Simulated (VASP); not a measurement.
# KBa3 (Fm-3m) in VASP: relaxation of cell and atoms with r2SCAN

Aim: the relaxation of cell and atoms of KBa3 with r2SCAN.

All numbers are computed with VASP 6.6.1; they aren't measurements. Logs are shortened: lines on timing, memory, paths and dates and some standing lists are left out, and cuts for length are marked.

### 1 The structure

Symmetry: Fm-3m, No. 225, cubic system. Conventional cell: a = 10.260 Å, b = 10.260 Å, c = 10.260 Å, α = 90.00°, β = 90.00°, γ = 90.00°. K (site symmetry m-3m) has 8 Ba at 4.44 Å as nearest neighbours. Ba (site symmetry -43m) has 4 K at 4.44 Å and 4 Ba at 4.44 Å as nearest neighbours. Ba (site symmetry m-3m) has 8 Ba at 4.44 Å as nearest neighbours.

The cell comes from a database or a generator and needn't be the stable form of this composition.

### 2 Relaxation of cell and atoms, r2SCAN

File POSCAR:

```
KBa3
1.0
    0.0000000000      5.1301660000      5.1301660000
    5.1301660000      0.0000000000      5.1301660000
    5.1301660000      5.1301660000      0.0000000000
K Ba
1 3
Direct
    0.0000000000      0.0000000000      0.0000000000
    0.2500000000      0.2500000000      0.2500000000
    0.7500000000      0.7500000000      0.7500000000
    0.5000000000      0.5000000000      0.5000000000
```

File INCAR.step1:

```
SYSTEM = KBa3
PREC     = Accurate       ! precision mode
ENCUT    = 600            ! plane-wave cutoff, eV
ISMEAR   = -1             ! smearing method
SIGMA    = 0.1            ! smearing width, eV
LREAL    = .FALSE.        ! projectors in reciprocal space
LASPH    = .TRUE.         ! aspherical terms in the spheres
NELM     = 100            ! most SCF steps
GGA      = PE             ! functional
ALGO     = Normal         ! electronic algorithm
EDIFF    = 1E-4           ! SCF threshold, eV
LWAVE    = .TRUE.         ! write WAVECAR
LCHARG   = .FALSE.        ! write CHGCAR
```

File INCAR.step2:

```
SYSTEM = KBa3
PREC     = Accurate       ! precision mode
ENCUT    = 600            ! plane-wave cutoff, eV
EDIFF    = 1E-6           ! SCF threshold, eV
ISMEAR   = -1             ! smearing method
SIGMA    = 0.1            ! smearing width, eV
LREAL    = .FALSE.        ! projectors in reciprocal space
LASPH    = .TRUE.         ! aspherical terms in the spheres
NELM     = 100            ! most SCF steps
ALGO     = Normal         ! electronic algorithm
ISIF     = 3              ! what is computed and relaxed
LWAVE    = .FALSE.        ! write WAVECAR
LCHARG   = .FALSE.        ! write CHGCAR
METAGGA  = R2SCAN         ! meta-GGA
LMIXTAU  = .TRUE.       
IBRION   = 2              ! ionic algorithm
NSW      = 80             ! ionic steps
EDIFFG   = -0.01          ! ionic threshold
ISTART   = 1
```

File KPOINTS:

```
Automatic mesh
0
G
  3 3 3
  0 0 0
```

Potentials or basis: VASP PAW PBE potentials, release 64 (K_sv, Ba_sv).

Launch:

```sh
$ cat potpaw_PBE.64/K_sv/POTCAR potpaw_PBE.64/Ba_sv/POTCAR > POTCAR
$ cp INCAR.step1 INCAR
$ mpirun -np 1 vasp_std > vasp.out
$ cp INCAR.step2 INCAR
$ mpirun -np 1 vasp_std > vasp.out
```

OUTCAR:

```text
SYSTEM = KBa3
   PREC = Accurate
   ENCUT = 600
   EDIFF = 1E-6
   ISMEAR = -1
   LREAL = .FALSE.
   LASPH = .TRUE.
   NELM = 100
   ISIF = 3
   METAGGA = R2SCAN
   IBRION = 2
   NSW = 80
   EDIFFG = -0.01
   ISTART = 1

 ion  position               nearest neighbor table
   1  0.000  0.000  0.000-
   2  0.250  0.250  0.250-   4 4.44   4 4.44   4 4.44   4 4.44
   3  0.750  0.750  0.750-   4 4.44   4 4.44   4 4.44   4 4.44
   4  0.500  0.500  0.500-   2 4.44   2 4.44   2 4.44   2 4.44   3 4.44   3 4.44   3 4.44   3 4.44

  LATTYP: Found a face centered cubic cell.
 ALAT       =    10.2603320000

  Lattice vectors:

 A1 = (   0.0000000000,   5.1301660000,   5.1301660000)
 A2 = (   5.1301660000,   0.0000000000,   5.1301660000)
 A3 = (   5.1301660000,   5.1301660000,   0.0000000000)

Analysis of symmetry for initial positions (statically):
=====================================================================
 Subroutine PRICEL returns:
 Original cell was already a primitive cell.

 Routine SETGRP: Setting up the symmetry group for a
 face centered cubic supercell.

 Subroutine GETGRP returns: Found 48 space group operations
 (whereof 48 operations were pure point group operations)
 out of a pool of 48 trial point group operations.

The static configuration has the point symmetry O_h .

Analysis of symmetry for dynamics (positions and initial velocities):
=====================================================================
 Subroutine PRICEL returns:
 Original cell was already a primitive cell.

 Routine SETGRP: Setting up the symmetry group for a
 face centered cubic supercell.

 Subroutine GETGRP returns: Found 48 space group operations
 (whereof 48 operations were pure point group operations)
 out of a pool of 48 trial point group operations.

The dynamic configuration has the point symmetry O_h .

 Subroutine INISYM returns: Found 48 space group operations
 (whereof 48 operations are pure point group operations),
 and found     1 'primitive' translations

----------------------------------------------------------------------------------------

                                     Primitive cell

  volume of cell :     270.0376

  direct lattice vectors                    reciprocal lattice vectors
     0.000000000  5.130166000  5.130166000    -0.097462733  0.097462733  0.097462733
     5.130166000  0.000000000  5.130166000     0.097462733 -0.097462733  0.097462733
     5.130166000  5.130166000  0.000000000     0.097462733  0.097462733 -0.097462733

  length of vectors
     7.255150334  7.255150334  7.255150334     0.168810406  0.168810406  0.168810406

  position of ions in fractional coordinates (direct lattice)
     0.000000000  0.000000000  0.000000000
     0.250000000  0.250000000  0.250000000
     0.750000000  0.750000000  0.750000000
     0.500000000  0.500000000  0.500000000

  ion indices of the primitive-cell ions
   primitive index   ion index
                 1           1
                 2           2
                 3           3
                 4           4

----------------------------------------------------------------------------------------

 KPOINTS: Automatic mesh

Automatic generation of k-mesh.
 Grid dimensions read from file:
 generate k-points for:    3    3    3

 Generating k-lattice:

  Cartesian coordinates                     Fractional coordinates (reciprocal lattice)
    -0.032487578  0.032487578  0.032487578     0.333333333  0.000000000  0.000000000
     0.032487578 -0.032487578  0.032487578     0.000000000  0.333333333  0.000000000
     0.032487578  0.032487578 -0.032487578     0.000000000  0.000000000  0.333333333

  Length of vectors
     0.056270135  0.056270135  0.056270135

  Shift w.r.t. Gamma in fractional coordinates (k-lattice)
     0.000000000  0.000000000  0.000000000

 Subroutine IBZKPT returns following result:
 ===========================================

 Found      4 irreducible k-points:

 Following reciprocal coordinates:
            Coordinates               Weight
  0.000000  0.000000  0.000000      1.000000
  0.333333  0.000000  0.000000      8.000000
  0.333333  0.333333  0.000000      6.000000
 -0.333333  0.333333  0.000000     12.000000
   k-points           NKPTS =      4   k-points in BZ     NKDIM =      4   number of bands    NBANDS=     23
   number of dos      NEDOS =    301   number of ions     NIONS =      4
   total plane-waves  NPLWV = 216000
   dimension x,y,z NGX =    60 NGY =   60 NGZ =   60
   dimension x,y,z NGXF=   120 NGYF=  120 NGZF=  120
   ions per type =               1   3
   NGX,Y,Z   is equivalent  to a cutoff of  13.75, 13.75, 13.75 a.u.
   NGXF,Y,Z  is equivalent  to a cutoff of  27.50, 27.50, 27.50 a.u.
 SYSTEM =  KBa3
   PREC   = accura    normal or accurate (medium, high low for compatibility)
   ISTART =      1    job   : 0-new  1-cont  2-samecut
   ICHARG =      0    charge: 1-file 2-atom 10-const
   ISPIN  =      1    spin polarized calculation?
   LNONCOLLINEAR =      F non collinear calculations
   LSORBIT =      F    spin-orbit coupling
   LASPH  =      T    aspherical Exc in radial PAW
   ENCUT  =  600.0 eV  44.10 Ry    6.64 a.u.  14.49 14.49 14.49*2*pi/ulx,y,z
   NELM   =    100;   NELMIN=  2; NELMDL=  0     # of ELM steps
   EDIFF  = 0.1E-05   stopping-criterion for ELM
   LREAL  =      F    real-space projection
   EDIFFG = -.1E-01   stopping-criterion for IOM
   NSW    =     80    number of steps for IOM
   IBRION =      2    ionic relax: 0-MD 1-quasi-New 2-CG
   NFREE  =      1    steps in history (QN), initial steepest desc. (CG)
   ISIF   =      3    stress and relaxation
   ISYM   =      2    0-nonsym 1-usesym 2-fastsym
   POTIM  = 0.5000    time-step for ionic-motion
   TEBEG  =    0.0;   TEEND  =   0.0 temperature during run
   PSTRESS=    0.0 pullay stress
   NELECT =      39.0000    total number of electrons
   NUPDOWN=      -1.0000    fix difference up-down
   EMIN   =  10.00;   EMAX   =-10.00  energy-range for DOS
   EFERMI =   0.00;   METHOD = LEGACY
   ISMEAR =    -1;   SIGMA  =   0.10  broadening in eV -4-tet -1-fermi 0-gaus
   EFERMI_NEDOS =   21; number of points for ismear=-14 and -15
   IALGO  =     38    algorithm
   IMIX   =      4    mixing-type and parameters
     AMIX     =   0.40;   BMIX     =  1.00
     AMIX_MAG =   1.60;   BMIX_MAG =  1.00
  volume/ion in A,a.u.               =      67.51       455.58
  Fermi-wavevector in a.u.,A,eV,Ry     =   0.858924  1.623132 10.037714  0.737751
  Thomas-Fermi vector in A             =   1.976202
   LORBIT       =      0    0 simple, 1 ext, 2 COOP (PROOUT), +10 PAW based schemes
   METAGGA = R2SCAN    functional components
   LHFCALC =     F    Hartree Fock is set to
   AEXX    =    0.0000 exact exchange contribution
   IVDW    =     0    specifies the selected vdW correction
   LEPSILON=     F    determine dielectric tensor
   LRPA    =     F    only Hartree local field effects (RPA)
 conjugate gradient relaxation of ions
 non-spin polarized calculation
  energy-cutoff  :      600.00
  volume of cell :      270.04
 maximum number of plane-waves:      9089
 NGX is ok and might be reduce to    60
   NGX = 29   NGY = 29   NGZ = 29

--------------------------------------- Ionic step        1  -------------------------------------------

 number of electron      39.0000001 magnetization

 Free energy of the ion-electron system (eV)
  ---------------------------------------------------
  ext. energy  EPLUGINS =         0.00000000
  ---------------------------------------------------
  free energy    TOTEN  =       -84.98917546 eV

  energy without entropy =      -84.82162072  energy(sigma->0) =      -84.90539809

------------------------ aborting loop because EDIFF is reached ----------------------------------------

  FORCE on cell =-STRESS in cart. coord.  units (eV):
  Direction    XX          YY          ZZ          XY          YZ          ZX
  --------------------------------------------------------------------------------------
  -------------------------------------------------------------------------------------
  Total        0.2955164      0.2955164      0.2955164      0.0000000      0.0000000     -0.0000000
  in kB        1.7533473      1.7533473      1.7533473      0.0000000      0.0000000     -0.0000000
  external PRESSURE =       1.7533473 kB  Pullay stress =       0.0000000 kB

 VOLUME and BASIS-vectors are now :
 -----------------------------------------------------------------------------
  energy-cutoff  :      600.00
  volume of cell :      270.04
      direct lattice vectors                 reciprocal lattice vectors
     0.000000000  5.130166000  5.130166000    -0.097462733  0.097462733  0.097462733
     5.130166000  0.000000000  5.130166000     0.097462733 -0.097462733  0.097462733
     5.130166000  5.130166000  0.000000000     0.097462733  0.097462733 -0.097462733
[... 39 lines left out ...]
 POSITION                                       TOTAL-FORCE (eV/Angst)
 -----------------------------------------------------------------------------------
      5.14845      0.00000      5.14845        -0.000000     -0.000000     -0.000000
      2.57423      2.57423      2.57423         0.000000      0.000000      0.000000
      7.72268      7.72268      7.72268         0.000000      0.000000      0.000000
      5.14845      5.14845      5.14845        -0.000000     -0.000000     -0.000000
 -----------------------------------------------------------------------------------
    total drift:                                0.000000      0.000000     -0.000000

  FREE ENERGIE OF THE ION-ELECTRON SYSTEM (eV)
  ---------------------------------------------------
  free  energy   TOTEN  =       -84.9915644103 eV

  energy  without entropy=      -84.8248988635  energy(sigma->0) =      -84.90823164

--------------------------------------- Ionic step        3  -------------------------------------------

 number of electron      39.0000000 magnetization

 Free energy of the ion-electron system (eV)
  ---------------------------------------------------
  ext. energy  EPLUGINS =         0.00000000
  ---------------------------------------------------
  free energy    TOTEN  =       -84.99242896 eV

  energy without entropy =      -84.82651469  energy(sigma->0) =      -84.90947183

 E-fermi :   1.0559     XC(G=0):  -7.1992

 val. band max:        0.8950210026   @ k =   0.0000   0.0000   0.0000
 cond. band min:       1.1134171406   @ k =   0.3333   0.0000   0.0000
 fundamental gap:      0.2183961380
 Fermi energy:         1.0558591504

 k-point     1 :       0.0000    0.0000    0.0000
  band No.  band energies     occupation
      1     -31.7045      2.00000
      2     -29.2520      2.00000
      3     -29.2418      2.00000
      4     -29.1577      2.00000
      5     -14.4343      2.00000
      6     -14.4343      2.00000
[... 15 lines left out ...]
     22       1.4444      0.04026
     23       1.8605      0.00064
[... 98 lines left out ...]
 POSITION                                       TOTAL-FORCE (eV/Angst)
 -----------------------------------------------------------------------------------
      0.00000      0.00000      0.00000        -0.000000     -0.000000     -0.000000
      2.58441      2.58441      2.58441         0.000000      0.000000     -0.000000
      7.75323      7.75323      7.75323        -0.000000      0.000000      0.000000
      5.16882      5.16882      5.16882        -0.000000     -0.000000     -0.000000
 -----------------------------------------------------------------------------------
    total drift:                                0.000000      0.000000     -0.000000

  FREE ENERGIE OF THE ION-ELECTRON SYSTEM (eV)
  ---------------------------------------------------
  free  energy   TOTEN  =       -84.9924289584 eV

  energy  without entropy=      -84.8265146938  energy(sigma->0) =      -84.90947183

 reached required accuracy - stopping structural energy minimisation
```

It took 4.3 min on 1 thread of Intel Xeon 6975P-C (Granite Rapids), shared host; peak memory 0.59 GiB.

Results:

```
Free energy                            : -84.9924 eV
Relaxed volume                         : 69.05 Å³/atom
Relaxed cell                           : a = 7.310 Å, b = 7.310 Å, c = 7.310 Å, α = 60.00°, β = 60.00°, γ = 60.00°
Space group after relaxing (to 0.05 Å) : Fm-3m (No. 225)
Energy gained by relaxing              : 0.8 meV/atom
Ionic steps                            : 3
Pressure after relaxing                : 0.0 GPa
Band gap on the k mesh                 : none (metal or under the smearing width)
```

The path:
```csv
step,energy change (eV),largest force (eV/Å),pressure (GPa),volume (Å³)
1,0.0000,0.0000,0.18,270.04
2,-0.0024,0.0000,0.09,272.94
3,-0.0033,0.0000,0.00,276.19
```

Final structure:
```cif
data_structure
_symmetry_space_group_name_H-M 'P 1'
_symmetry_Int_Tables_number 1
_cell_length_a 7.3098
_cell_length_b 7.3098
_cell_length_c 7.3098
_cell_angle_alpha 60.000
_cell_angle_beta 60.000
_cell_angle_gamma 60.000
_cell_volume 276.19
loop_
_atom_site_label
_atom_site_type_symbol
_atom_site_fract_x
_atom_site_fract_y
_atom_site_fract_z
_atom_site_occupancy
K1 K 0.00000 0.00000 0.00000 1
Ba1 Ba 0.25000 0.25000 0.25000 1
Ba2 Ba 0.75000 0.75000 0.75000 1
Ba3 Ba 0.50000 0.50000 0.50000 1
```

Levels at points of the mesh, in eV from the Fermi level:
| k point | band 16 | band 17 | band 18 | band 19 | band 20 | band 21 | band 22 | band 23 |
| --- | --- | --- | --- | --- | --- | --- | --- | --- |
| (0.00, 0.00, 0.00) | -14.90 | -2.74 | -0.16 | -0.16 | 0.39 | 0.39 | 0.39 | 0.80 |

Caveat: the PAW data sets were made with another functional, which shifts forces and pressure a little. The run has no spin-orbit coupling, so splittings on Ba are missing.
